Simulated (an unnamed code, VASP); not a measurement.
# Cross-check of CuCl between VASP and the unnamed code, part 2 of 2

One calculation is typed for both programs; each brings its own data sets. How far apart do they land? The cell is taken from a series of runs on this material, whose earlier steps may have relaxed, scaled, displaced or heated it; both programs get it as it stands.

VASP 6.6.1 and the unnamed code.

So far: The structure; VASP: relaxation of cell and atoms, PBEsol.

## (3) the unnamed code: relaxation of cell and atoms, PBEsol

Level of this step: the unnamed code beside VASP: Kohn-Sham DFT, plane waves, PBEsol (unnamed code).

The unnamed code runs on its default PAW (the set named soft_2) files.

The same cell, functional, mesh and smearing now go to the unnamed code, which takes its cutoff from its data sets.

File input.yaml:

```yaml
crystal:
  lattice:
    - [3.7186026652, 0.0, 0.0]
    - [-1.8593013326, 3.2204043746, 0.0]
    - [0.0, 0.0, 6.1788920098]
  atoms:
    - { symbol: Cu, position: [0.3333333333, 0.6666666667, 0.0084485705] }
    - { symbol: Cu, position: [0.6666666667, 0.3333333333, 0.5084485705] }
    - { symbol: Cl, position: [0.3333333333, 0.6666666667, 0.3765514295] }
    - { symbol: Cl, position: [0.6666666667, 0.3333333333, 0.8765514295] }
kpoints:
  mp_grid: { grid: [12, 12, 6] }
hamiltonian:
  xc: pbesol
scf:
  occupations: { method: gaussian, width: 0.02 }
output:
  forces: true
  stress: true
  eigenvalues: true
  write_density: true
  write_potential: true
  elf: true
  volumetric_format: npy
relax:
  adjacent_minimum: "off"
  f_tol: 0.005
  max_steps: 80
  cell: { stress_tol: 0.05 }
```

Run with:

```
$ dft run input.yaml --threads 2 --pin off --max-ram 5120MiB --backend cpu --events-out ev --progress --plain --runs-dir out
```

Numbers of over 12 decimals in the logs are rounded to 6 here.

The program printed:

```text
Engine: dft, x86_64-unknown-linux-gnu
Pseudopotentials: kind: paw
Pseudopotential: Cu, paw, valence charge 19, recommended cutoff 420 eV (normal), Cu.paw
Pseudopotential: Cl, paw, valence charge 7, recommended cutoff 420 eV (normal), Cl.paw
Functional definition: PBEsol
  exchange = pbesol_x
  correlation = pbesol_c
Crystal: 4 atoms, lattice volume = 73.995 Å³
Basis set: ecut = 420 eV, 1425 PW (Γ), exchange–correlation on 50×50×90 points (8 copies of the dense FFT grid, shifted against one another)
Bands: 32, of which v1, the nominal top of the filled ones, is band 26 counted from 1 (25 counted from 0)
Symmetry: 12 space group operations
Space group: P63mc (ITA 186), of the structure as read, at distance tolerance 4.2e-5 Å
k-points: 76 of 864 (time reversal used)
Non-local potential: Cu, projectors of the file, l = 0: 3, l = 1: 2, l = 2: 3, l = 3: 1
Non-local potential: Cl, projectors of the file, l = 0: 2, l = 1: 2, l = 2: 2
PAW form: soft (Blöchl's): semilocal exchange-correlation on the pseudo side does not see the compensation charge
PAW frozen core: Cu, regenerated for the run's functional, and the local potential with it (the file was generated under x = pbe(κ = 0.804, μ = 0.219515), c = pbe(β = 0.066725))
PAW frozen core: Cl, regenerated for the run's functional, and the local potential with it (the file was generated under x = pbe(κ = 0.804, μ = 0.219515), c = pbe(β = 0.066725))
PAW one-centre angular grid: Cu, 590 points (default); XC on 64 Gauss nodes
PAW one-centre angular grid: Cl, 110 points (default); XC on 64 Gauss nodes
Initial density: superposition of atomic densities (neutral atoms: chi_scale 0, normalization atom), corrected by the library's trained network
Initial wavefunctions: pseudopotential atomic-orbital guess
Functional: x = pbesol(κ = 0.804, μ = 0.123457), c = pbesol(β = 0.046)
SCF iter   1: F=—  HF=-15300.648129 eV  |F-HF|=—  |Δ(HF+E_count)|=         —  Δρ=1.29e-2  dr2=7.64e-2  ethr=1.77e-3  ⟨swp⟩=6.5  Hψ=10607  notcnv=0
preconditioner: auto → Resta (q_TF=auto, 2.573 Å⁻¹)  ε∞=7.9  [insulator: Δε(μ)=0.455 eV  Ē_g=9.847 eV  σ=0.020 eV  W_gap=1.00  n_scr=22 (ndim 8)  ℏωp=25.9 eV  f_vac=0.122  D(μ)=0.00/eV (n_scr^D=0)  ε∞_Penn≈7.9]
SCF iter   2: F=—  HF=-15300.639506 eV  |F-HF|=—  |Δ(HF+E_count)|=   8.62e-3  Δρ=7.66e-3  dr2=2.79e-2  ethr=1.47e-4  ⟨swp⟩=3.0  Hψ=5316  notcnv=0  defer=144
SCF iter   3: F=—  HF=-15300.629748 eV  |F-HF|=—  |Δ(HF+E_count)|=   9.76e-3  Δρ=2.78e-3  dr2=5.36e-3  ethr=5.37e-5  ⟨swp⟩=3.0  Hψ=4576  notcnv=0  defer=144
SCF iter   4: F=—  HF=-15300.628518 eV  |F-HF|=—  |Δ(HF+E_count)|=   1.23e-3  Δρ=5.11e-4  dr2=2.48e-4  ethr=1.03e-5  ⟨swp⟩=2.0  Hψ=3820  notcnv=0  defer=144
SCF iter   5: F=—  HF=-15300.628622 eV  |F-HF|=—  |Δ(HF+E_count)|=   1.04e-4  Δρ=1.57e-4  dr2=2.43e-5  ethr=4.78e-7  ⟨swp⟩=2.0  Hψ=3495  notcnv=0  defer=144
SCF iter   6: F=—  HF=-15300.628640 eV  |F-HF|=—  |Δ(HF+E_count)|=   1.88e-5  Δρ=4.09e-5  dr2=1.12e-6  ethr=4.67e-8  ⟨swp⟩=2.0  Hψ=3653  notcnv=0  defer=144
SCF iter   7: F=—  HF=-15300.628641 eV  |F-HF|=—  |Δ(HF+E_count)|=   1.05e-6  Δρ=3.61e-5  dr2=7.80e-7  ethr=2.15e-9  ⟨swp⟩=3.1  Hψ=4218  notcnv=0  defer=144
SCF iter   8: F=-15300.628642 eV  HF=-15300.628642 eV  |F-HF|=3.09e-8  |Δ(HF+E_count)|=   4.23e-7  Δρ=5.30e-6  dr2=1.90e-8  ethr=1.92e-10  ⟨swp⟩=10.0  Hψ=17242  notcnv=0
SCF 1 converged in 8 iterations: F = -15300.628642 eV  dr2 = 1.90e-8
  greatest PAW one-centre occupation: 1.000 electrons in one spin orbital (limit 2), on the Cu atom at site 1 (counted from 0), in its partial waves of l = 0
relax step   1: F+E_penalty+E_count = -15300.62864189 eV  Δ(F+E_penalty+E_count) = +0.000e0 eV  max|allowed force component| = 2.437e-3 eV/Å  Δτ_max = 0.0000 Å  P = -0.010 GPa  Ω = 73.995 Å³  (8 SCF iters, dr2 threshold 1.00e-7 eV, accepted)
Initial density: handed on by an earlier stage of this run
Initial wavefunctions: pseudopotential atomic-orbital guess (no wavefunctions were taken with the density)
iter 1 solved again at ethr=2.66e-7 eV; its pass at ethr=3.10e-3 eV (dr2=1.38e-4 eV) is discarded
SCF iter   1: F=—  HF=-15300.628624 eV  |F-HF|=—  |Δ(HF+E_count)|=         —  Δρ=5.89e-6  dr2=2.17e-8  ethr=2.66e-7  ⟨swp⟩=3.0  Hψ=16258  notcnv=0
eigensolver tolerance schedule: the retry pair's looser diagonalisation over-reported the residual by 6378.29 of it (diagonalisation noise at 1.21 of the residual, at the tolerance the schedule requests for it); recorded, not acted on — ethr = c·dr2/N_el stays at c = 1.0e-1
preconditioner: auto → Resta (q_TF=auto, 2.573 Å⁻¹)  ε∞=7.8  [insulator: Δε(μ)=0.595 eV  Ē_g=9.934 eV  σ=0.020 eV  W_gap=1.00  n_scr=22 (ndim 8)  ℏωp=25.9 eV  f_vac=0.110  D(μ)=0.00/eV (n_scr^D=0)  ε∞_Penn≈7.8]
SCF iter   2: F=—  HF=-15300.628642 eV  |F-HF|=—  |Δ(HF+E_count)|=   1.83e-5  Δρ=3.58e-6  dr2=9.89e-9  ethr=4.17e-11  ⟨swp⟩=2.1  Hψ=4229  notcnv=0
SCF iter   3: F=—  HF=-15300.628642 eV  |F-HF|=—  |Δ(HF+E_count)|=   1.80e-8  Δρ=2.25e-6  dr2=2.99e-9  ethr=1.90e-11  ⟨swp⟩=2.0  Hψ=3680  notcnv=0
SCF iter   4: F=—  HF=-15300.628642 eV  |F-HF|=—  |Δ(HF+E_count)|=  7.95e-10  Δρ=1.97e-6  dr2=2.22e-9  ethr=5.76e-12  ⟨swp⟩=2.6  Hψ=4197  notcnv=0
SCF iter   5: F=—  HF=-15300.628642 eV  |F-HF|=—  |Δ(HF+E_count)|=  3.38e-10  Δρ=7.80e-7  dr2=5.29e-10  ethr=4.27e-12  ⟨swp⟩=2.2  Hψ=3180  notcnv=0
SCF iter   6: F=-15300.628642 eV  HF=-15300.628642 eV  |F-HF|=2.36e-11  |Δ(HF+E_count)|=  4.51e-10  Δρ=2.09e-7  dr2=3.18e-11  ethr=1.00e-12  ⟨swp⟩=4.7  Hψ=11834  notcnv=0
SCF 2 converged in 6 iterations: F = -15300.628642 eV  dr2 = 3.18e-11
relax step   2: F+E_penalty+E_count = -15300.62864189 eV  Δ(F+E_penalty+E_count) = -4.648e-9 eV  max|allowed force component| = 2.429e-3 eV/Å  Δτ_max = 0.0000 Å  P = -0.010 GPa  Ω = 73.995 Å³  stress off target by 1.66e-2 GPa  SCF on the basis re-selected at this cell (its energy is not comparable with the rows above)  (6 SCF iters)
basis re-selected at this cell: Δ(F+E_penalty+E_count) = -4.648e-9 eV, ΔP = -0.000 GPa vs the last step (what re-selecting the basis moved, of the pressure what is left beyond the Pulay correction that the steps carried, after the strain that the cell walked since its last selection, with what the two solves' SCF thresholds leave and, on support functions, any second-order correction that the steps lacked; it is no m [...]
SCF converged after 6 iterations
Free energy (F): -15300.628642 eV
Harris-Foulkes:  -15300.628642 eV  (|F-HF|=2.36e-11)
Internal energy: -15300.628642 eV  (E = F + TS)
E sigma→0 (E₀):  -15300.628642 eV
Fermi energy:    8.462283 eV
--- Per-component energies (eV) ---
  E_band       = -1006.238786
  E_kinetic    = 924.911998
  E_local      = -11521.242826  (includes V_loc(G=0)·N_el)
  E_nonlocal   = 874.768516
  E_hartree    = 5064.483199
  E_xc         = -385.374695
  E_vxc        = -467.603750  (∫ρ·V_xc dr)
  E_paw        = -4564.908511  (= ΣΔE_a)
  E_vpaw       = -946.040352  (= ΣTr[D̂ρ^β])
  E_aug_tail   = 0.000636  (compensation charges beyond the density's cutoff)
  E_ewald      = -5693.836228
  E_core_change = 0.569269  (= ΣΔE_core)
  E_smearing   = -0.000000  (= −TS)
  E_closure    = -0.000000  (closes the sum)
  Σ components = -15300.628642   (vs F -15300.628642, Δ=0.00e0)
--- Forces (eV/Å), atoms counted from 1 ---
  atom   1  Cu     0.00000000     0.00000000     0.00242909
  atom   2  Cu     0.00000000     0.00000000     0.00242909
  atom   3  Cl     0.00000000    -0.00000000    -0.00242920
  atom   4  Cl     0.00000000     0.00000000    -0.00242920
  max |Σ_I F_I| component: 2.15e-7 eV/Å
--- Stress (GPa, compression-positive) ---
       -0.016595       0.000000       0.000000
        0.000000      -0.016595      -0.000000
        0.000000       0.000000       0.004306
  P = ⅓ Tr σ = -0.0096 GPa (-0.096 kbar)
--- Band table (eV; the first three rows and the last of 76) ---
  k-point 0: bands = [... 22 lower, 7.4747, 8.0983, 8.1646, 8.1646, 8.7595, 11.0410, 14.7277, 14.8115, ... 2 higher]
  k-point 1: bands = [... 22 lower, 7.5122, 7.8487, 8.1116, 8.1116, 9.1715, 11.0173, 14.5101, 14.8332, ... 2 higher]
  k-point 2: bands = [... 22 lower, 7.6228, 7.6228, 7.9711, 7.9711, 9.8909, 10.8974, 14.1270, 14.3740, ... 2 higher]
  k-point 75: bands = [... 22 lower, 6.8269, 6.8269, 7.2240, 7.2240, 12.6107, 12.6107, 13.6750, 13.6750, ... 2 higher]
--- Relaxed structure (1 steps of the walk, 1 accepted, 1 SCFs on fresh bases) ---
  F+E_penalty+E_count = -15300.62864189 eV   max|allowed force component| = 2.429e-3 eV/Å   (the final SCF, on the basis selected at the relaxed cell)
  cell:  # Å, volume = 73.9947 Å³
    - [3.718603, 0.0, 0.0]
    - [-1.859301, 3.220404, 0.0]
    - [0.0, 0.0, 6.1788920098]
  atoms:
    - { symbol: Cu, position: [0.333333, 0.666667, 0.0084485705] }
    - { symbol: Cu, position: [0.666667, 0.333333, 0.5084485705] }
    - { symbol: Cl, position: [0.333333, 0.666667, 0.3765514295] }
    - { symbol: Cl, position: [0.666667, 0.333333, 0.876551] }
```

It took 8.8 s on 2 threads of Intel Xeon 6975P-C (Granite Rapids), shared host; peak memory 0.5 GiB.

## (4) Side by side

Known differences besides the potentials themselves: the data sets hold 52 valence electrons in the unnamed code (on its default PAW (the set named soft_2) files) and 36 in VASP; the cutoff is 420 eV in the unnamed code and 600 eV in VASP; the unnamed code makes its cores anew for this functional, VASP keeps those of its PBE data sets; the unnamed code adds a Pulay correction to the stress that steers its cell, VASP none. Total energies have different zeros and are not compared.

The two programs side by side:

```
                                         quantity  unnamed  VASP  difference
                                      volume (Å³)   73.99  74.33     -0.46 %
edge a after relaxation, in the typed setting (Å)   3.719  3.724     -0.15 %
edge c after relaxation, in the typed setting (Å)   6.179  6.189     -0.17 %
```

## (5) Outcome

* difference in volume (relaxation of cell and atoms, PBEsol): -0.46 %

The difference in volume is -0.46 % (relaxation of cell and atoms, PBEsol), within the 1.2 % picked in this series as the mark of a large difference, as far as the stopping tolerances let one tell. The data sets hold unlike numbers of valence electrons (52 in the unnamed code and 36 in VASP), so part of the differences may come from the potentials. Such differences can come from data sets, numerical settings and the points named under the comparisons, not from the functional's error against experiment.

[Lines on the potential files, build, host, timing and source positions are cut from VASP's logs without a mark.]

[Logs are printed without paths, hosts, clocks, repeated set-up lines and the standing remarks that a program may print on its own settings, such as how far it seeks lower states.]

[Hosts, paths, dates, database ids (printed as entryN), source tags and the programs' standing remarks are cut or masked in the printed files.]

[VASP runs that did not converge can be left out without a line of their own.]
